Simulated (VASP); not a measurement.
# VRe (Cmmm) in VASP: electric field gradients with r2SCAN

Aim: the electric field gradients of VRe with r2SCAN.

Program: VASP 6.6.1. These are calculated values, not measurements. Logs are shortened: lines on timing, memory, paths and dates and some standing lists are left out, and cuts for length are marked.

### 1 The cell of the first run

The structure is orthorhombic, space group Cmmm (No. 65). Conventional cell: a = 3.030 Å, b = 4.373 Å, c = 4.231 Å, α = 90.00°, β = 90.00°, γ = 90.00°. Within 3.4 Å of V (site symmetry mmm) lie 8 Re at 2.60 to 3.04 Å and 6 V at 2.66 to 3.03 Å. Re (site symmetry mmm) has 8 V at 2.60 to 3.04 Å and 6 Re at 2.66 to 3.03 Å within 3.4 Å.

### 2 Electric field gradients, r2SCAN

POSCAR

```
VRe
1.0
    1.5148466500     -2.1866679986      0.0000000000
    1.5148466500      2.1866679986      0.0000000000
    0.0000000000      0.0000000000      4.2305703037
V Re
1 1
Direct
    0.5000000000      0.5000000000      0.5000000000
    0.0000000000      0.0000000000      0.0000000000
```

INCAR.step1

```
SYSTEM = VRe
PREC = Accurate
ENCUT = 520
ISMEAR = -1
SIGMA = 0.05
LREAL = .False.
LASPH = .True.
NELM = 80
NBANDS = 17
GGA = PE
ALGO = Normal
EDIFF = 1E-4
LWAVE = .True.
LCHARG = .False.
```

INCAR.step2

```
SYSTEM = VRe
PREC = Accurate
ENCUT = 520
EDIFF = 1E-8
ISMEAR = -1
SIGMA = 0.05
LREAL = .False.
LASPH = .True.
NELM = 80
ALGO = Normal
ISIF = 2
LWAVE = .False.
LCHARG = .False.
METAGGA = R2SCAN
LMIXTAU = .True.
LEFG = .True.
NBANDS = 17
ISTART = 1
```

KPOINTS

```
regular mesh
0
Gamma
  12 12 7
  0 0 0
```

Potentials or basis: VASP PAW PBE potentials, release 64 (V_sv, Re).

The run is started by

```bash
cat potpaw_PBE.64/V_sv/POTCAR potpaw_PBE.64/Re/POTCAR > POTCAR
cp INCAR.step1 INCAR
mpirun -np 1 vasp_std > vasp.out
cp INCAR.step2 INCAR
mpirun -np 1 vasp_std > vasp.out
```

OUTCAR:

```text
SYSTEM = VRe
   PREC = Accurate
   ENCUT = 520
   EDIFF = 1E-8
   ISMEAR = -1
   LREAL = .False.
   LASPH = .True.
   NELM = 80
   ISIF = 2
   METAGGA = R2SCAN
   ISTART = 1

 ion  position               nearest neighbor table
   1  0.500  0.500  0.500-   2 2.60   2 2.60   2 2.60   2 2.60   2 3.04   2 3.04   2 3.04   2 3.04

   2  0.000  0.000  0.000-   1 2.60   1 2.60   1 2.60   1 2.60   1 3.04   1 3.04   1 3.04   1 3.04

  LATTYP: Found a base centered orthorhombic cell.
 ALAT       =     3.0296933000
 B/A-ratio  =     1.4434913254
 C/A-ratio  =     1.3963691651

  Lattice vectors:

 A1 = (   1.5148466500,  -2.1866679986,   0.0000000000)
 A2 = (   1.5148466500,   2.1866679986,   0.0000000000)
 A3 = (   0.0000000000,   0.0000000000,   4.2305703037)

Analysis of symmetry for initial positions (statically):
=====================================================================
 Subroutine PRICEL returns:
 Original cell was already a primitive cell.

 Routine SETGRP: Setting up the symmetry group for a
 base centered orthorhombic supercell.

 Subroutine GETGRP returns: Found  8 space group operations
 (whereof  8 operations were pure point group operations)
 out of a pool of  8 trial point group operations.

The static configuration has the point symmetry D_2h.

Analysis of symmetry for dynamics (positions and initial velocities):
=====================================================================
 Subroutine PRICEL returns:
 Original cell was already a primitive cell.

 Routine SETGRP: Setting up the symmetry group for a
 base centered orthorhombic supercell.

 Subroutine GETGRP returns: Found  8 space group operations
 (whereof  8 operations were pure point group operations)
 out of a pool of  8 trial point group operations.

The dynamic configuration has the point symmetry D_2h.

 Subroutine INISYM returns: Found  8 space group operations
 (whereof  8 operations are pure point group operations),
 and found     1 'primitive' translations

----------------------------------------------------------------------------------------

                                     Primitive cell

  volume of cell :      28.0272

  direct lattice vectors                    reciprocal lattice vectors
     1.514846650 -2.186667999  0.000000000     0.330066413 -0.228658397  0.000000000
     1.514846650  2.186667999  0.000000000     0.330066413  0.228658397  0.000000000
     0.000000000  0.000000000  4.230570304     0.000000000  0.000000000  0.236374750

  length of vectors
     2.660127311  2.660127311  4.230570304     0.401532688  0.401532688  0.236374750

  position of ions in fractional coordinates (direct lattice)
     0.500000000  0.500000000  0.500000000
     0.000000000  0.000000000  0.000000000

  ion indices of the primitive-cell ions
   primitive index   ion index
                 1           1
                 2           2

----------------------------------------------------------------------------------------

 KPOINTS: regular mesh

Automatic generation of k-mesh.
 Grid dimensions read from file:
 generate k-points for:   12   12    7

 Generating k-lattice:

  Cartesian coordinates                     Fractional coordinates (reciprocal lattice)
     0.027505534 -0.019054866  0.000000000     0.083333333 -0.000000000  0.000000000
     0.027505534  0.019054866  0.000000000    -0.000000000  0.083333333  0.000000000
     0.000000000  0.000000000  0.033767821     0.000000000  0.000000000  0.142857143

  Length of vectors
     0.033461057  0.033461057  0.033767821

  Shift w.r.t. Gamma in fractional coordinates (k-lattice)
     0.000000000  0.000000000  0.000000000

 Subroutine IBZKPT returns following result:
 ===========================================

 Found    172 irreducible k-points:

 Following reciprocal coordinates:
            Coordinates               Weight
  0.000000  0.000000  0.000000      1.000000
  0.083333  0.000000  0.000000      4.000000
  0.166667  0.000000  0.000000      4.000000
  0.250000  0.000000  0.000000      4.000000
  0.333333  0.000000  0.000000      4.000000
  0.416667  0.000000  0.000000      4.000000
[... 16 lines left out ...]
  0.500000  0.166667  0.000000      4.000000
 -0.416667  0.166667  0.000000      4.000000
 [... further k-points ...]
   k-points           NKPTS =    172   k-points in BZ     NKDIM =    172   number of bands    NBANDS=     17
   number of dos      NEDOS =    301   number of ions     NIONS =      2
   total plane-waves  NPLWV =  12800
   dimension x,y,z NGX =    20 NGY =   20 NGZ =   32
   dimension x,y,z NGXF=    40 NGYF=   40 NGZF=   64
   ions per type =               1   1
   NGX,Y,Z   is equivalent  to a cutoff of  12.50, 12.50, 12.57 a.u.
   NGXF,Y,Z  is equivalent  to a cutoff of  25.00, 25.00, 25.15 a.u.
 SYSTEM =  VRe
   PREC   = accura    normal or accurate (medium, high low for compatibility)
   ISTART =      1    job   : 0-new  1-cont  2-samecut
   ICHARG =      0    charge: 1-file 2-atom 10-const
   ISPIN  =      1    spin polarized calculation?
   LNONCOLLINEAR =      F non collinear calculations
   LSORBIT =      F    spin-orbit coupling
   LASPH  =      T    aspherical Exc in radial PAW
   ENCUT  =  520.0 eV  38.22 Ry    6.18 a.u.   4.95  4.95  7.87*2*pi/ulx,y,z
   NELM   =     80;   NELMIN=  2; NELMDL=  0     # of ELM steps
   EDIFF  = 0.1E-07   stopping-criterion for ELM
   LREAL  =      F    real-space projection
   EDIFFG = 0.1E-06   stopping-criterion for IOM
   NSW    =      0    number of steps for IOM
   IBRION =     -1    ionic relax: 0-MD 1-quasi-New 2-CG
   NFREE  =      0    steps in history (QN), initial steepest desc. (CG)
   ISIF   =      2    stress and relaxation
   ISYM   =      2    0-nonsym 1-usesym 2-fastsym
   POTIM  = 0.5000    time-step for ionic-motion
   TEBEG  =    0.0;   TEEND  =   0.0 temperature during run
   PSTRESS=    0.0 pullay stress
   NELECT =      20.0000    total number of electrons
   NUPDOWN=      -1.0000    fix difference up-down
   EMIN   =  10.00;   EMAX   =-10.00  energy-range for DOS
   EFERMI =   0.00;   METHOD = LEGACY
   ISMEAR =    -1;   SIGMA  =   0.05  broadening in eV -4-tet -1-fermi 0-gaus
   EFERMI_NEDOS =   21; number of points for ismear=-14 and -15
   IALGO  =     38    algorithm
   IMIX   =      4    mixing-type and parameters
     AMIX     =   0.40;   BMIX     =  1.00
     AMIX_MAG =   1.60;   BMIX_MAG =  1.00
  volume/ion in A,a.u.               =      14.01        94.57
  Fermi-wavevector in a.u.,A,eV,Ry     =   1.462934  2.764544 29.118854  2.140175
  Thomas-Fermi vector in A             =   2.579088
   LORBIT       =      0    0 simple, 1 ext, 2 COOP (PROOUT), +10 PAW based schemes
   METAGGA = R2SCAN    functional components
   LHFCALC =     F    Hartree Fock is set to
   AEXX    =    0.0000 exact exchange contribution
   IVDW    =     0    specifies the selected vdW correction
   LEPSILON=     F    determine dielectric tensor
   LRPA    =     F    only Hartree local field effects (RPA)
 non-spin polarized calculation
  energy-cutoff  :      520.00
  volume of cell :       28.03
 maximum number of plane-waves:       767
   NGX =  9   NGY =  9   NGZ = 15

 number of electron      20.0000004 magnetization

 Free energy of the ion-electron system (eV)
  ---------------------------------------------------
  ext. energy  EPLUGINS =         0.00000000
  ---------------------------------------------------
  free energy    TOTEN  =       -67.27661050 eV

  energy without entropy =      -67.26775289  energy(sigma->0) =      -67.27218170

 E-fermi :   9.2069     XC(G=0): -14.5961

 val. band max:        9.2026329090   @ k =   0.2500   0.2500   0.1429
 cond. band min:       9.2148294288   @ k =  -0.4167   0.4167   0.4286
 fundamental gap:      0.0121965198
 Fermi energy:         9.2069353132

 k-point     1 :       0.0000    0.0000    0.0000
  band No.  band energies     occupation
      1     -57.7169      2.00000
      2     -30.5043      2.00000
      3     -30.1513      2.00000
      4     -30.0047      2.00000
      5      -0.3884      2.00000
      6       3.3741      2.00000
[... 9 lines left out ...]
     16      13.5164      0.00000
     17      20.3043      0.00000
[... 441 lines left out ...]
 k-point    24 :      -0.4167    0.1667    0.0000
  band No.  band energies     occupation
      1     -57.6312      2.00000
      2     -30.5604      2.00000
      3     -30.4425      2.00000
      4     -30.1995      2.00000
      5       3.8721      2.00000
      6       5.0355      2.00000
[... 9 lines left out ...]
     16      18.5708      0.00000
     17      19.7876      0.00000

 [... further k-points ...]

------------------------ aborting loop because EDIFF is reached ----------------------------------------

  FORCE on cell =-STRESS in cart. coord.  units (eV):
  Direction    XX          YY          ZZ          XY          YZ          ZX
  --------------------------------------------------------------------------------------
  -------------------------------------------------------------------------------------
  Total       -0.2002383     -0.2804505     -0.2586719     -0.0000000      0.0000000      0.0000000
  in kB      -11.4466187    -16.0319534    -14.7869743     -0.0000000      0.0000000      0.0000000
  external PRESSURE =     -14.0885155 kB  Pullay stress =       0.0000000 kB

 VOLUME and BASIS-vectors are now :
 -----------------------------------------------------------------------------
  energy-cutoff  :      520.00
  volume of cell :       28.03
      direct lattice vectors                 reciprocal lattice vectors
     1.514846650 -2.186667999  0.000000000     0.330066413 -0.228658397  0.000000000
     1.514846650  2.186667999  0.000000000     0.330066413  0.228658397  0.000000000
     0.000000000  0.000000000  4.230570304     0.000000000  0.000000000  0.236374750

 POSITION                                       TOTAL-FORCE (eV/Angst)
 -----------------------------------------------------------------------------------
      1.51485      0.00000      2.11529        -0.000000     -0.000000      0.000000
      0.00000      0.00000      0.00000         0.000000      0.000000      0.000000
 -----------------------------------------------------------------------------------
    total drift:                                0.000000      0.000000      0.000000

  FREE ENERGIE OF THE ION-ELECTRON SYSTEM (eV)
  ---------------------------------------------------
  free  energy   TOTEN  =       -67.2766105045 eV

  energy  without entropy=      -67.2677528886  energy(sigma->0) =      -67.27218170

 Electric field gradients (V/A^2)
---------------------------------------------------------------------
 ion       V_xx      V_yy      V_zz      V_xy      V_xz      V_yz
---------------------------------------------------------------------
   1     -11.890    17.207    -5.318    -0.000     0.000     0.000
   2      36.659  -112.086    75.427     0.000    -0.000     0.000
---------------------------------------------------------------------

 Electric field gradients after diagonalization (V/A^2)
 (convention: |V_zz| > |V_xx| > |V_yy|)
----------------------------------------------------------------------
 ion       V_xx      V_yy      V_zz     asymmetry (V_yy - V_xx)/ V_zz
----------------------------------------------------------------------
   1     -11.890    -5.318    17.207       0.382
   2      75.427    36.659  -112.086       0.346
----------------------------------------------------------------------

           NMR quadrupolar parameters

 Cq : quadrupolar parameter    Cq=e*Q*V_zz/h
 eta: asymmetry parameters     (V_yy - V_xx)/ V_zz
 Q  : nuclear electric quadrupole moment in mb (millibarn)
----------------------------------------------------------------------
 ion       Cq(MHz)       eta       Q (mb)
----------------------------------------------------------------------
   1       0.042       0.382       1.000
   2      -0.271       0.346       1.000
----------------------------------------------------------------------
```

Wall time 4.8 min (1 thread of Intel Xeon Platinum 8259CL at 2.50GHz (Skylake/Cascade Lake), shared host); peak memory 0.21 GiB.

What came out:

| Property | Result |
| --- | --- |
| Free energy | -67.2766 eV |
| Pressure | -1.4 GPa |
| Band gap on the k mesh | zero (bands 10 and 11 overlap by 2.77 eV) |
| Largest electric field gradient by atom | V +17.2; Re -112.1 V/Å² |

Levels at points of the mesh, in eV from the Fermi level:
| k point | band 7 | band 8 | band 9 | band 10 | band 11 | band 12 | band 13 | band 14 |
| --- | --- | --- | --- | --- | --- | --- | --- | --- |
| (0.00, 0.00, 0.00) | -3.89 | -1.46 | -1.21 | -0.43 | 0.95 | 1.47 | 1.87 | 1.89 |
| (0.50, 0.00, 0.00) | -3.03 | -3.01 | -1.80 | -1.31 | 1.08 | 1.44 | 2.40 | 2.56 |
| (0.50, 0.50, 0.00) | -4.69 | -3.39 | 0.35 | 1.86 | 2.52 | 3.04 | 3.54 | 3.72 |

Electric field gradients, principal values (V/Å²):
```tsv
atom	least	middle	greatest (by size)
1 V	-5.318	-11.890	17.207
2 Re	36.659	75.427	-112.086
```

Caveat: without QUAD_EFG the Cq values of the log hold for a quadrupole moment of 1 mb, not for the nuclei; the PAW data sets were made with another functional, which shifts forces and pressure a little; spin-orbit coupling is left out, which moves the levels of the heavy elements.
